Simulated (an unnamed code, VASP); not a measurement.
# Cross-check of Sc (hcp) between VASP and the unnamed code, part 2 of 2

One calculation is typed for both programs; each brings its own data sets. How far apart do they land? The cell is taken from a series of runs on this material, whose earlier steps may have relaxed, scaled, displaced or heated it; both programs get it as it stands.

VASP 6.6.1 and the unnamed code.

So far. Step 2 (VASP: single point, HSE06): The run ends at a pressure of 4.32 GPa.

## Step 3: unnamed code: single point, HSE06

Level of this step: the unnamed code beside VASP: Kohn-Sham DFT, plane waves, HSE06 (unnamed code).

The unnamed code runs on its default PAW (the set named soft_2) files.

The same cell, functional, mesh and smearing now go to the unnamed code.

Input file input.yaml:

```yaml
crystal:
  lattice:
    - [3.2773326659, 0.0, 0.0]
    - [-1.6386663329, 2.8382533453, 0.0]
    - [0.0, 0.0, 5.0847586793]
  atoms:
    - { symbol: Sc, position: [0.3333333333, 0.6666666667, 0.25] }
    - { symbol: Sc, position: [0.6666666667, 0.3333333333, 0.75] }
basis:
  ecutwfc: 420
  xc_grid: 2
hamiltonian:
  xc: hse06
kpoints:
  mp_grid: { grid: [8, 8, 5] }
scf:
  occupations: { method: fermi_dirac, width: 0.05 }
  max_iter: 150
output:
  forces: true
  stress: true
checkpoint:
  write: "../Sc.hse06.run"
  compress: false
  write_wavefunctions: false
  write_every: 100000
```

The run is started by

```bash
dft run input.yaml --threads 8 --pin off --max-ram 13189MiB --backend cpu --events-out ev --progress --plain --runs-dir out
```

Numbers of over 12 decimals in the logs are rounded to 6 here.

The log of the run:

```text
Warning: output.stress: scf.convergence.dr2_threshold = 1e-7 eV (the SCF's general default) is looser than the 2e-10 eV advised for a printed stress (1e-10 eV for each atom of the cell: 2). What an SCF threshold leaves in a stress goes as its square root, and in the free energy as the threshold itself, and one threshold admits the most on a small cell: [figures from the program's tests cut] Set scf.convergence.dr2_threshold to 2e-10 eV or tighter. The threshold is an SCF's pass mark: one that does not reach it within its budget of iterations ends unconverged, or closes short of it on a stop that the run arms, and scf.convergence.dr2_threshold's page says what that costs each kind of run
Warning: output.stress: scf.exx.energy_threshold = 1e-6 eV is looser than the 2e-8 eV advised for a stress under a hybrid functional (1e-8 eV for each atom of the cell: 2). Every SCF of the exchange loop can meet its threshold on dr2 while the loop round them stops early: no threshold on dr2 bounds what that leaves in the stress. Set scf.exx.energy_threshold to 2e-8 eV or tighter. The threshold is the loop's pass mark: a loop that does not reach it within its budget of cycles ends unconverged, and scf.exx.energy_threshold's page has the law
Engine: dft, aarch64-unknown-linux-gnu
Pseudopotentials: kind: paw
Pseudopotential: Sc, paw, valence charge 11, recommended cutoff 420 eV (normal), Sc.paw
Functional definition: HSE06
  parameter a = 0.25
  parameter omega = 0.11/bohr
  exchange = pbe_x - a*pbe_x_sr(omega) + a*exact_x_sr(omega)
  correlation = pbe_c
Crystal: 2 atoms, lattice volume = 47.298 Å³
Basis set: ecut = 420 eV, 953 PW (Γ), exchange–correlation on 48×48×72 points (8 copies of the dense FFT grid, shifted against one another)
Bands: 15, of which v1, the nominal top of the filled ones, is band 11 counted from 1 (10 counted from 0)
Symmetry: 24 space group operations
Space group: P63/mmc (ITA 194), of the structure as read, at distance tolerance 3.6e-5 Å
k-points: 30 of 320
Non-local potential: Sc, projectors of the file, l = 0: 3, l = 1: 2, l = 2: 3, l = 3: 1
PAW form: soft (Blöchl's): semilocal exchange-correlation on the pseudo side does not see the compensation charge
PAW frozen core: Sc, regenerated for the run's functional, and the local potential with it (the file was generated under x = pbe(κ = 0.804, μ = 0.219515), c = pbe(β = 0.066725))
PAW one-centre angular grid: Sc, 590 points (default); XC on 64 Gauss nodes
Initial density: superposition of atomic densities (neutral atoms: chi_scale 0, normalization atom), corrected by the library's trained network
Initial wavefunctions: pseudopotential atomic-orbital guess
Functional: x = pbe(κ = 0.804, μ = 0.219515), c = pbe(β = 0.066725), warm-up for x = pbe(κ = 0.804, μ = 0.219515) + 0.25 (exact − pbe) at short range (hse, ω = 0.207870 Å⁻¹), c = pbe(β = 0.066725); HSE06 as pw.x's `hse` composes it (authors' and Libxc's form: `xc: wpbeh`)
SCF iter   1: F=—  HF=-4271.613701 eV  |F-HF|=—  |Δ(HF+E_count)|=         —  Δρ=2.64e-3  dr2=3.42e-3  ethr=1.77e-3  ⟨swp⟩=5.1  Hψ=1802  notcnv=0
preconditioner: auto → none  [metal: Δε(μ)=0.015 eV  Ē_g=2.555 eV  σ=0.050 eV  W_gap=0.08  n_scr=8 (ndim 8)  ℏωp=13.2 eV  f_vac=0.000  D(μ)=5.07/eV (n_scr^D=66)  sad-step TF]
SCF iter   2: F=—  HF=-4271.613932 eV  |F-HF|=—  |Δ(HF+E_count)|=   2.31e-4  Δρ=1.63e-3  dr2=1.46e-3  ethr=1.56e-5  ⟨swp⟩=3.1  Hψ=1112  notcnv=0
iter 3 solved again at ethr=1.48e-8 eV; its pass at ethr=6.65e-6 eV (dr2=3.26e-6 eV) is discarded
SCF iter   3: F=—  HF=-4271.613808 eV  |F-HF|=—  |Δ(HF+E_count)|=   1.24e-4  Δρ=1.37e-4  dr2=5.42e-6  ethr=1.48e-8  ⟨swp⟩=5.6  Hψ=2380  notcnv=0
eigensolver tolerance schedule calibrated: the retry pair's looser diagonalisation under-reported the residual by θ = 0.40 (0.15/decade); ethr = c·dr2/N_el runs at the constant in force after the calibration composes with the one it found (an armed cap, an earlier calibration), c = 4.4e-2
SCF iter   4: F=—  HF=-4271.613808 eV  |F-HF|=—  |Δ(HF+E_count)|=   2.34e-7  Δρ=4.11e-5  dr2=7.01e-7  ethr=1.09e-8  ⟨swp⟩=4.1  Hψ=1236  notcnv=0  defer=1
SCF iter   5: F=—  HF=-4271.613808 eV  |F-HF|=—  |Δ(HF+E_count)|=   2.20e-7  Δρ=5.35e-6  dr2=1.28e-8  ethr=1.41e-9  ⟨swp⟩=4.1  Hψ=1235  notcnv=0
SCF iter   6: F=—  HF=-4271.613808 eV  |F-HF|=—  |Δ(HF+E_count)|=   1.29e-9  Δρ=1.68e-6  dr2=1.25e-9  ethr=2.59e-11  ⟨swp⟩=4.3  Hψ=1011  notcnv=0
SCF iter   7: F=-4271.613808 eV  HF=-4271.613808 eV  |F-HF|=1.82e-12  |Δ(HF+E_count)|=  1.46e-10  Δρ=9.08e-8  dr2=4.03e-12  ethr=2.53e-12  ⟨swp⟩=4.3  Hψ=1203  notcnv=0
SCF 1 converged in 7 iterations: F = -4271.613808 eV  dr2 = 4.03e-12
  greatest PAW one-centre occupation: 0.998 electrons in one spin orbital (limit 2), on the Sc atom at site 1 (counted from 0), in its partial waves of l = 0
Initial density: handed on by an earlier stage of this run
Initial wavefunctions: those handed on with the density
Functional: x = pbe(κ = 0.804, μ = 0.219515) + 0.25 (exact − pbe) at short range (hse, ω = 0.207870 Å⁻¹), c = pbe(β = 0.066725); HSE06 as pw.x's `hse` composes it (authors' and Libxc's form: `xc: wpbeh`)
Exchange kernel: α = 0.2500, screened, ω = 0.2079 Å⁻¹, Wigner–Seitz truncation, v(0) = 1046.8738 eV·Å³, q-mesh 8×8×5, nearest image of the exchange supercell L = 25.42 Å, pair-density grid 15×15×24, without the augmentation charges, whose exchange is taken in its separable form by FFT convolution over the k-point mesh (sized by the pseudopotential files, 20×20×36 at the most), smooth part of the exact exchange by density-matrix convolution
Frozen-core exchange: fock
iter 1 solved again at ethr=1.26e-4 eV; its pass at ethr=1.00e-1 eV (dr2=6.24e-2 eV) is discarded
SCF iter   1: F=—  HF=-4271.796636 eV  |F-HF|=—  |Δ(HF+E_count)|=         —  Δρ=1.42e-2  dr2=1.38e-1  ethr=1.26e-4  ⟨swp⟩=4.9  Hψ=2292  notcnv=0
eigensolver tolerance schedule calibrated: the retry pair's looser diagonalisation under-reported the residual by θ = 0.50 (0.17/decade); ethr = c·dr2/N_el runs at the constant in force after the calibration composes with the one it found (an armed cap, an earlier calibration), c = 3.3e-2
preconditioner: auto → none  [metal: Δε(μ)=0.020 eV  Ē_g=3.477 eV  σ=0.050 eV  W_gap=0.10  n_scr=8 (ndim 8)  ℏωp=13.2 eV  f_vac=0.000  D(μ)=3.71/eV (n_scr^D=36)]
[...]
SCF iter   5: F=—  HF=-4271.776987 eV  |F-HF|=—  |Δ(HF+E_count)|=   1.73e-3  Δρ=5.07e-4  dr2=1.84e-4  ethr=3.00e-7  ⟨swp⟩=5.1  Hψ=1270  notcnv=0
SCF iter   6: F=-4271.776921 eV  HF=-4271.776922 eV  |F-HF|=9.12e-7  |Δ(HF+E_count)|=   6.53e-5  Δρ=2.33e-5  dr2=1.91e-5  ethr=2.44e-7  ⟨swp⟩=3.9  Hψ=1144  notcnv=0
SCF 2 stopped early in 6 iterations: F = -4271.776921 eV  dr2 = 1.91e-5
hybrid outer 1: dexx = +4.632e-2 eV, tail = 9.82e-5 eV
Exchange kernel: α = 0.2500, screened, ω = 0.2079 Å⁻¹, Wigner–Seitz truncation, v(0) = 1046.8738 eV·Å³, q-mesh 8×8×5, nearest image of the exchange supercell L = 25.42 Å, pair-density grid 15×15×24, without the augmentation charges, whose exchange is taken in its separable form by FFT convolution over the k-point mesh (sized by the pseudopotential files, 20×20×36 at the most), smooth part of the exact exchange by density-matrix convolution
Frozen-core exchange: fock
SCF iter   1: F=—  HF=-4271.776761 eV  |F-HF|=—  |Δ(HF+E_count)|=         —  Δρ=1.67e-4  dr2=1.79e-5  ethr=2.23e-6  ⟨swp⟩=4.5  Hψ=1150  notcnv=0
preconditioner: auto → none  [metal: Δε(μ)=0.034 eV  Ē_g=3.395 eV  σ=0.050 eV  W_gap=0.16  n_scr=8 (ndim 8)  ℏωp=13.2 eV  f_vac=0.000  D(μ)=3.75/eV (n_scr^D=36)]
SCF iter   2: F=—  HF=-4271.776755 eV  |F-HF|=—  |Δ(HF+E_count)|=   5.91e-6  Δρ=2.89e-5  dr2=1.93e-6  ethr=3.17e-8  ⟨swp⟩=3.9  Hψ=1195  notcnv=0
SCF iter   3: F=—  HF=-4271.776766 eV  |F-HF|=—  |Δ(HF+E_count)|=   1.15e-5  Δρ=3.89e-5  dr2=9.55e-7  ethr=1.98e-10  ⟨swp⟩=5.4  Hψ=1756  notcnv=0
SCF iter   4: F=—  HF=-4271.776766 eV  |F-HF|=—  |Δ(HF+E_count)|=   3.58e-7  Δρ=2.87e-6  dr2=2.39e-7  ethr=1.98e-10  ⟨swp⟩=4.9  Hψ=1323  notcnv=0
SCF iter   5: F=—  HF=-4271.776767 eV  |F-HF|=—  |Δ(HF+E_count)|=   1.06e-6  Δρ=1.14e-5  dr2=9.72e-8  ethr=8.99e-12  ⟨swp⟩=5.6  Hψ=1836  notcnv=0
SCF iter   6: F=—  HF=-4271.776767 eV  |F-HF|=—  |Δ(HF+E_count)|=   2.98e-8  Δρ=6.03e-7  dr2=3.04e-8  ethr=8.99e-12  ⟨swp⟩=4.9  Hψ=1310  notcnv=0
SCF iter   7: F=—  HF=-4271.776767 eV  |F-HF|=—  |Δ(HF+E_count)|=   1.25e-7  Δρ=4.18e-6  dr2=1.42e-8  ethr=1.00e-12  ⟨swp⟩=5.8  Hψ=1595  notcnv=0
SCF iter   8: F=-4271.776767 eV  HF=-4271.776767 eV  |F-HF|=1.20e-9  |Δ(HF+E_count)|=   1.27e-8  Δρ=1.90e-6  dr2=2.41e-9  ethr=1.00e-12  ⟨swp⟩=5.0  Hψ=1425  notcnv=0
SCF 3 converged in 8 iterations: F = -4271.776767 eV  dr2 = 2.41e-9
  Residual-converged pass: ⟨swp⟩=2.0  Hψ=603  notcnv=0  max |occ|·‖R‖ = 2.4e-6 eV (tolerance 2.4e-6 eV)  dr2=2.41e-9  dr2_onsite=9.06e-11  max |Δocc| = 3.7e-13
hybrid outer 2: dexx = +1.884e-5 eV, tail = 4.96e-8 eV, Δε = 7.22e-3 eV (about 1.58e-4 eV left of the loop's levels)
hybrid SCF converged: 2 outer / 14 inner (+7 warm-up), last move |dexx| = 1.88e-5 eV, tail = 4.96e-8 eV
Stability not checked: this state was not tested for a lower state beside it, because the functional holds exact exchange (a hybrid, or Hartree-Fock), whose exchange loop this test does not read (fock_operator; see scf.lower_state_search)
Free energy (F): -4271.776768 eV
Frozen-core exchange: fock
Harris-Foulkes:  -4271.776768 eV  (|F-HF|=1.20e-9)
Internal energy: -4271.747920 eV  (E = F + TS)
E sigma→0 (E₀):  -4271.762344 eV
Entropy (-TS):   -0.028848 eV (-14.424 meV/atom)
Fermi energy:    9.833882 eV
--- Per-component energies (eV) ---
  E_band       = -377.627583
  E_kinetic    = 520.676489
  E_local      = -1636.031895  (includes V_loc(G=0)·N_el)
  E_nonlocal   = 160.923160
  E_hartree    = 553.755822
  E_xc         = -168.219208
  E_vxc        = -206.259867  (∫ρ·V_xc dr)
  E_exx        = -66.162328  (= α·E_x^exact, valence–valence)
  E_paw        = -1883.848754  (= ΣΔE_a)
  E_vpaw       = -192.123851  (= ΣTr[D̂ρ^β])
  E_aug_tail   = 0.000019  (compensation charges beyond the density's cutoff)
  E_ewald      = -1752.516048
  E_core_change = -0.325178  (= ΣΔE_core)
  E_smearing   = -0.028848  (= −TS)
  E_closure    = -0.000000  (closes the sum)
  Σ components = -4271.776768   (vs F -4271.776768, Δ=0.00e0)
--- Forces (eV/Å), atoms counted from 1 ---
  atom   1  Sc    -0.00000000    -0.00000000     0.00000000
  atom   2  Sc     0.00000000     0.00000000     0.00000000
  max |Σ_I F_I| component: 3.70e-17 eV/Å
--- Stress (GPa, compression-positive) ---
        3.958151      -0.000000       0.000000
       -0.000000       3.958151       0.000000
        0.000000       0.000000       4.685563
  P = ⅓ Tr σ = 4.2006 GPa (42.006 kbar)
--- Band table (eV; the first three rows and the last of 30) ---
  k-point 0: bands = [... 7 lower, -20.6999, 3.4833, 7.8598, 10.2908, 12.1976, 12.1976]
  k-point 1: bands = [... 7 lower, -20.7410, 3.8043, 7.2950, 10.4405, 12.0746, 12.0746]
  k-point 2: bands = [... 7 lower, -20.7600, 4.7099, 6.0107, 10.9669, 11.6968, 12.0300]
  k-point 29: bands = [... 7 lower, -20.7844, 8.8832, 8.9169, 9.6487, 9.8807, 10.4177]
  guard bands above this table: 2 of the run's 15 bands. The solve was not asked for them (output.publish_guard_bands: true or output.eigenvalues: true publishes all)
```

It took 11 s on 8 threads of Arm Neoverse V1, shared host.

In the SCF lines HF is the Harris–Foulkes energy and dr2 the Hartree energy of the density residual, in eV; the loop may stop once dr2 is under the threshold and the program's other checks hold. Hψ counts applications of the Hamiltonian.

The run ends at a pressure of 4.20 GPa.

## Step 4: Differences

Known differences besides the potentials themselves: exact exchange at q = 0 is treated differently, which shows on coarse meshes; VASP keeps PBE cores, the unnamed code makes them for the functional; the cutoff is 420 eV in the unnamed code and 400 eV in VASP; VASP takes a coarser grid for exact exchange (PRECFOCK = Fast). Total energies have different zeros and are not compared.

Compared:

```
      quantity  unnamed  VASP  difference
pressure (GPa)    4.20  4.32       -0.12
```

## Step 5: Results

```
difference in pressure (single point, HSE06) : -0.12 GPa
```

What this shows: The difference in pressure is -0.12 GPa (single point, HSE06), within the 1 GPa picked in this series as the mark of a large difference. Such differences can come from data sets, numerical settings and the points named under the comparisons, not from the functional's error against experiment.

[Lines on the potential files, build, host, timing and source positions are cut from VASP's logs without a mark.]

[Logs are printed without paths, hosts, clocks, repeated set-up lines and the standing remarks that a program may print on its own settings, such as how far it seeks lower states.]

[Hosts, paths, dates, database ids (printed as entryN), source tags and the programs' standing remarks are cut or masked in the printed files.]

[VASP runs that did not converge can be left out without a line of their own.]
